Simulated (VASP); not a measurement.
# LaB2Rh3 (P6/mmm) in VASP: relaxation of cell and atoms with r2SCAN

Aim: the relaxation of cell and atoms of LaB2Rh3 with r2SCAN.

All numbers are computed with VASP 6.6.1; they aren't measurements. Logs are shortened: lines on timing, memory, paths and dates and some standing lists are left out, and cuts for length are marked.

## Step 1: Starting point

The structure is hexagonal, space group P6/mmm (No. 191). Conventional cell: a = 5.483 Å, b = 5.483 Å, c = 3.141 Å, α = 90.00°, β = 90.00°, γ = 120.00°. La (site symmetry 6/mmm) is surrounded by 2 La at 3.14 Å and 12 Rh at 3.16 Å and 6 B at 3.17 Å. Around B (site symmetry -6m2) lie 6 Rh at 2.23 Å. Rh (site symmetry mmm) is surrounded by 4 B at 2.23 Å.

## Step 2: Relaxation of cell and atoms, r2SCAN

Contents of INCAR:

```
SYSTEM = LaB2Rh3
PREC = Accurate ; ENCUT = 600
EDIFF = 1E-7 ; ISMEAR = 0
SIGMA = 0.1 ; LREAL = .False.
LASPH = .True. ; NELM = 80
ALGO = Normal ; ISIF = 3
LWAVE = .False. ; LCHARG = .False.
METAGGA = R2SCAN ; LMIXTAU = .True.
IBRION = 2 ; NSW = 80
EDIFFG = -0.004
```

Contents of KPOINTS:

```
regular mesh
0
Gamma
  9 9 12
  0 0 0
```

Contents of POSCAR:

```
LaB2Rh3
1.0
    5.4830000000      0.0000000000      0.0000000000
   -2.7415000000      4.7484172900      0.0000000000
    0.0000000000      0.0000000000      3.1410000000
La B Rh
1 2 3
Direct
    0.0000000000      0.0000000000      0.0000000000
    0.3333333300      0.6666666700      0.0000000000
    0.6666666700      0.3333333300      0.0000000000
    0.5000000000      0.0000000000      0.5000000000
    0.5000000000      0.5000000000      0.5000000000
    0.0000000000      0.5000000000      0.5000000000
```

Potentials or basis: VASP PAW PBE potentials, release 64 (La, B, Rh_pv).

Launch:

```console
$ cat potpaw_PBE.64/La/POTCAR potpaw_PBE.64/B/POTCAR potpaw_PBE.64/Rh_pv/POTCAR > POTCAR
$ mpirun -np 1 vasp_std > vasp.out
```

OUTCAR:

```text
SYSTEM = LaB2Rh3
   PREC = Accurate
   ENCUT = 600
   EDIFF = 1E-7
   ISMEAR = 0
   LREAL = .False.
   LASPH = .True.
   NELM = 80
   ISIF = 3
   METAGGA = R2SCAN
   IBRION = 2
   NSW = 80
   EDIFFG = -0.004

 ion  position               nearest neighbor table
   1  0.000  0.000  0.000-   4 3.16   4 3.16   4 3.16   4 3.16   5 3.16   6 3.16   6 3.16   6 3.16
                             6 3.16   5 3.16   5 3.16   5 3.16
   2  0.333  0.667  0.000-   6 2.23   6 2.23   4 2.23   4 2.23   5 2.23   5 2.23
   3  0.667  0.333  0.000-   6 2.23   6 2.23   4 2.23   4 2.23   5 2.23   5 2.23
   4  0.500  0.000  0.500-   2 2.23   3 2.23   2 2.23   3 2.23   5 2.74   6 2.74   5 2.74   6 2.74
                             1 3.16   1 3.16   1 3.16   1 3.16
   5  0.500  0.500  0.500-   2 2.23   3 2.23   2 2.23   3 2.23   6 2.74   6 2.74   4 2.74   4 2.74
                             1 3.16   1 3.16   1 3.16   1 3.16
   6  0.000  0.500  0.500-   2 2.23   3 2.23   2 2.23   3 2.23   5 2.74   5 2.74   4 2.74   4 2.74
                             1 3.16   1 3.16   1 3.16   1 3.16

  LATTYP: Found a hexagonal cell.
 ALAT       =     5.4830000000
 C/A-ratio  =     0.5728615721

  Lattice vectors:

 A1 = (   5.4830000000,   0.0000000000,   0.0000000000)
 A2 = (  -2.7415000000,   4.7484172900,   0.0000000000)
 A3 = (   0.0000000000,   0.0000000000,   3.1410000000)

Analysis of symmetry for initial positions (statically):
=====================================================================
 Subroutine PRICEL returns:
 Original cell was already a primitive cell.

 Routine SETGRP: Setting up the symmetry group for a
 hexagonal supercell.

 Subroutine GETGRP returns: Found 24 space group operations
 (whereof 24 operations were pure point group operations)
 out of a pool of 24 trial point group operations.

The static configuration has the point symmetry D_6h.

Analysis of symmetry for dynamics (positions and initial velocities):
=====================================================================
 Subroutine PRICEL returns:
 Original cell was already a primitive cell.

 Routine SETGRP: Setting up the symmetry group for a
 hexagonal supercell.

 Subroutine GETGRP returns: Found 24 space group operations
 (whereof 24 operations were pure point group operations)
 out of a pool of 24 trial point group operations.

The dynamic configuration has the point symmetry D_6h.

 Subroutine INISYM returns: Found 24 space group operations
 (whereof 24 operations are pure point group operations),
 and found     1 'primitive' translations

----------------------------------------------------------------------------------------

                                     Primitive cell

  volume of cell :      81.7777

  direct lattice vectors                    reciprocal lattice vectors
     5.483000000  0.000000000  0.000000000     0.182381908  0.105298243  0.000000000
    -2.741500000  4.748417290  0.000000000     0.000000000  0.210596487  0.000000000
     0.000000000  0.000000000  3.141000000     0.000000000  0.000000000  0.318369946

  length of vectors
     5.483000000  5.483000001  3.141000000     0.210596487  0.210596487  0.318369946

  position of ions in fractional coordinates (direct lattice)
     0.000000000  0.000000000  0.000000000
     0.333333330  0.666666670  0.000000000
     0.666666670  0.333333330  0.000000000
     0.500000000  0.000000000  0.500000000
     0.500000000  0.500000000  0.500000000
     0.000000000  0.500000000  0.500000000

  ion indices of the primitive-cell ions
   primitive index   ion index
                 1           1
                 2           2
                 3           3
                 4           4
                 5           5
                 6           6

----------------------------------------------------------------------------------------

 KPOINTS: regular mesh

Automatic generation of k-mesh.
 Grid dimensions read from file:
 generate k-points for:    9    9   12

 Generating k-lattice:

  Cartesian coordinates                     Fractional coordinates (reciprocal lattice)
     0.020264656  0.011699805  0.000000000     0.111111111  0.000000000  0.000000000
     0.000000000  0.023399610  0.000000000     0.000000000  0.111111111  0.000000000
     0.000000000  0.000000000  0.026530829     0.000000000  0.000000000  0.083333333

  Length of vectors
     0.023399610  0.023399610  0.026530829

  Shift w.r.t. Gamma in fractional coordinates (k-lattice)
     0.000000000  0.000000000  0.000000000

 Subroutine IBZKPT returns following result:
 ===========================================

 Found     84 irreducible k-points:

 Following reciprocal coordinates:
            Coordinates               Weight
  0.000000  0.000000  0.000000      1.000000
  0.111111  0.000000  0.000000      6.000000
  0.222222 -0.000000  0.000000      6.000000
  0.333333  0.000000  0.000000      6.000000
  0.444444 -0.000000  0.000000      6.000000
  0.111111  0.111111  0.000000      6.000000
[... 16 lines left out ...]
  0.333333  0.222222  0.083333     24.000000
  0.333333  0.333333  0.083333      4.000000
 [... further k-points ...]
   k-points           NKPTS =     84   k-points in BZ     NKDIM =     84   number of bands    NBANDS=     37
   number of dos      NEDOS =    301   number of ions     NIONS =      6
   total plane-waves  NPLWV =  64512
   dimension x,y,z NGX =    48 NGY =   48 NGZ =   28
   dimension x,y,z NGXF=    96 NGYF=   96 NGZF=   56
   ions per type =               1   2   3
   NGX,Y,Z   is equivalent  to a cutoff of  14.55, 14.55, 14.82 a.u.
   NGXF,Y,Z  is equivalent  to a cutoff of  29.11, 29.11, 29.64 a.u.
 SYSTEM =  LaB2Rh3
   PREC   = accura    normal or accurate (medium, high low for compatibility)
   ISTART =      0    job   : 0-new  1-cont  2-samecut
   ICHARG =      2    charge: 1-file 2-atom 10-const
   ISPIN  =      1    spin polarized calculation?
   LNONCOLLINEAR =      F non collinear calculations
   LSORBIT =      F    spin-orbit coupling
   LASPH  =      T    aspherical Exc in radial PAW
   ENCUT  =  600.0 eV  44.10 Ry    6.64 a.u.  10.95 10.95  6.27*2*pi/ulx,y,z
   NELM   =     80;   NELMIN=  2; NELMDL= -5     # of ELM steps
   EDIFF  = 0.1E-06   stopping-criterion for ELM
   LREAL  =      F    real-space projection
   EDIFFG = -.4E-02   stopping-criterion for IOM
   NSW    =     80    number of steps for IOM
   IBRION =      2    ionic relax: 0-MD 1-quasi-New 2-CG
   NFREE  =      1    steps in history (QN), initial steepest desc. (CG)
   ISIF   =      3    stress and relaxation
   ISYM   =      2    0-nonsym 1-usesym 2-fastsym
   POTIM  = 0.5000    time-step for ionic-motion
   TEBEG  =    0.0;   TEEND  =   0.0 temperature during run
   PSTRESS=    0.0 pullay stress
   NELECT =      62.0000    total number of electrons
   NUPDOWN=      -1.0000    fix difference up-down
   EMIN   =  10.00;   EMAX   =-10.00  energy-range for DOS
   EFERMI =   0.00;   METHOD = LEGACY
   ISMEAR =     0;   SIGMA  =   0.10  broadening in eV -4-tet -1-fermi 0-gaus
   EFERMI_NEDOS =   21; number of points for ismear=-14 and -15
   IALGO  =     38    algorithm
   IMIX   =      4    mixing-type and parameters
     AMIX     =   0.40;   BMIX     =  1.00
     AMIX_MAG =   1.60;   BMIX_MAG =  1.00
  volume/ion in A,a.u.               =      13.63        91.98
  Fermi-wavevector in a.u.,A,eV,Ry     =   1.492773  2.820932 30.318822  2.228371
  Thomas-Fermi vector in A             =   2.605258
   LORBIT       =      0    0 simple, 1 ext, 2 COOP (PROOUT), +10 PAW based schemes
   METAGGA = R2SCAN    functional components
   LHFCALC =     F    Hartree Fock is set to
   AEXX    =    0.0000 exact exchange contribution
   IVDW    =     0    specifies the selected vdW correction
   LEPSILON=     F    determine dielectric tensor
   LRPA    =     F    only Hartree local field effects (RPA)
 conjugate gradient relaxation of ions
 non-spin polarized calculation
 Gauss-broadening in eV      SIGMA  =   0.10
  energy-cutoff  :      600.00
  volume of cell :       81.78
 maximum number of plane-waves:      2754
 NGX is ok and might be reduce to    48
   NGX = 21   NGY = 21   NGZ = 13

--------------------------------------- Ionic step        1  -------------------------------------------

 number of electron      61.9999998 magnetization

 Free energy of the ion-electron system (eV)
  ---------------------------------------------------
  ext. energy  EPLUGINS =         0.00000000
  ---------------------------------------------------
  free energy    TOTEN  =      -121.21944015 eV

  energy without entropy =     -121.21030908  energy(sigma->0) =     -121.21487462

------------------------ aborting loop because EDIFF is reached ----------------------------------------

  FORCE on cell =-STRESS in cart. coord.  units (eV):
  Direction    XX          YY          ZZ          XY          YZ          ZX
  --------------------------------------------------------------------------------------
  -------------------------------------------------------------------------------------
  Total        0.2206230      0.2206230      0.1260909      0.0000000     -0.0000000      0.0000000
  in kB        4.3224136      4.3224136      2.4703537      0.0000000     -0.0000000      0.0000000
  external PRESSURE =       3.7050603 kB  Pullay stress =       0.0000000 kB
[... 225 lines left out ...]
  energy  without entropy=     -121.2103989695  energy(sigma->0) =     -121.21500293

--------------------------------------- Ionic step        7  -------------------------------------------

 number of electron      61.9999998 magnetization

 Free energy of the ion-electron system (eV)
  ---------------------------------------------------
  ext. energy  EPLUGINS =         0.00000000
  ---------------------------------------------------
  free energy    TOTEN  =      -121.21961732 eV

  energy without entropy =     -121.21037248  energy(sigma->0) =     -121.21499490

 E-fermi :  10.9211     XC(G=0): -13.6993

 val. band max:       10.8761366810   @ k =   0.0000   0.0000   0.0000
 cond. band min:      10.9268294928   @ k =   0.2222   0.2222   0.3333
 fundamental gap:      0.0506928118
 Fermi energy:        10.9210738021

 k-point     1 :       0.0000    0.0000    0.0000
  band No.  band energies     occupation
      1     -37.6237      2.00000
      2     -37.2607      2.00000
      3     -37.2607      2.00000
      4     -37.1693      2.00000
      5     -37.1103      2.00000
      6     -37.1103      2.00000
[... 949 lines left out ...]
     36      13.5800      0.00000
     37      13.7412      0.00000

 [... further k-points ...]
[... 5 lines left out ...]
  --------------------------------------------------------------------------------------
  -------------------------------------------------------------------------------------
  Total       -0.0005959     -0.0005959     -0.0202241     -0.0000000     -0.0000000      0.0000000
  in kB       -0.0116546     -0.0116546     -0.3955346     -0.0000000     -0.0000000      0.0000000
  external PRESSURE =      -0.1396146 kB  Pullay stress =       0.0000000 kB
[... 21 lines left out ...]
  FREE ENERGIE OF THE ION-ELECTRON SYSTEM (eV)
  ---------------------------------------------------
  free  energy   TOTEN  =      -121.2196173237 eV

  energy  without entropy=     -121.2103724777  energy(sigma->0) =     -121.21499490

 reached required accuracy - stopping structural energy minimisation
```

Wall time 80 min (1 thread of AMD EPYC 9R45 (Zen 5), shared host); peak memory 0.47 GiB.

What came out:

```yaml
Free_energy: -121.2196 eV
Relaxed_volume: 13.65 Å³/atom
Relaxed_cell: a = 5.487 Å, b = 5.487 Å, c = 3.141 Å, α = 90.00°, β = 90.00°, γ = 120.00°
Space_group_after_relaxing_to_0.05_Å: P6/mmm (No. 191)
Energy_gained_by_relaxing: 0.0 meV/atom
Ionic_steps: 7
Pressure_after_relaxing: 0.0 GPa
Band_gap_on_the_k_mesh: none (metal or under the smearing width)
```

The path:
| step | energy change (eV) | largest force (eV/Å) | pressure (GPa) | volume (Å³) |
| --- | --- | --- | --- | --- |
| 1 | 0.0000 | 0.0000 | 0.37 | 81.78 |
| 2 | 0.0003 | 0.0000 | -0.60 | 82.15 |
| 3 | -0.0002 | 0.0000 | 0.00 | 81.92 |
| 4 | -0.0002 | 0.0000 | 0.00 | 81.92 |
| 5 | -0.0002 | 0.0000 | -0.04 | 81.93 |
| 6 | -0.0002 | 0.0000 | -0.02 | 81.93 |
| 7 | -0.0002 | 0.0000 | -0.01 | 81.92 |

Final structure:
```yaml
crystal:
  lattice:
    - [5.48748, 0.00000, 0.00000]
    - [-2.74374, 4.75230, 0.00000]
    - [0.00000, 0.00000, 3.14137]
  atoms:
    - { symbol: La, position: [0.00000, 0.00000, 0.00000] }
    - { symbol: B, position: [0.33333, 0.66667, 0.00000] }
    - { symbol: B, position: [0.66667, 0.33333, 0.00000] }
    - { symbol: Rh, position: [0.50000, 0.00000, 0.50000] }
    - { symbol: Rh, position: [0.50000, 0.50000, 0.50000] }
    - { symbol: Rh, position: [0.00000, 0.50000, 0.50000] }
```

Caveat: the PAW data sets were made with another functional, which shifts forces and pressure a little.
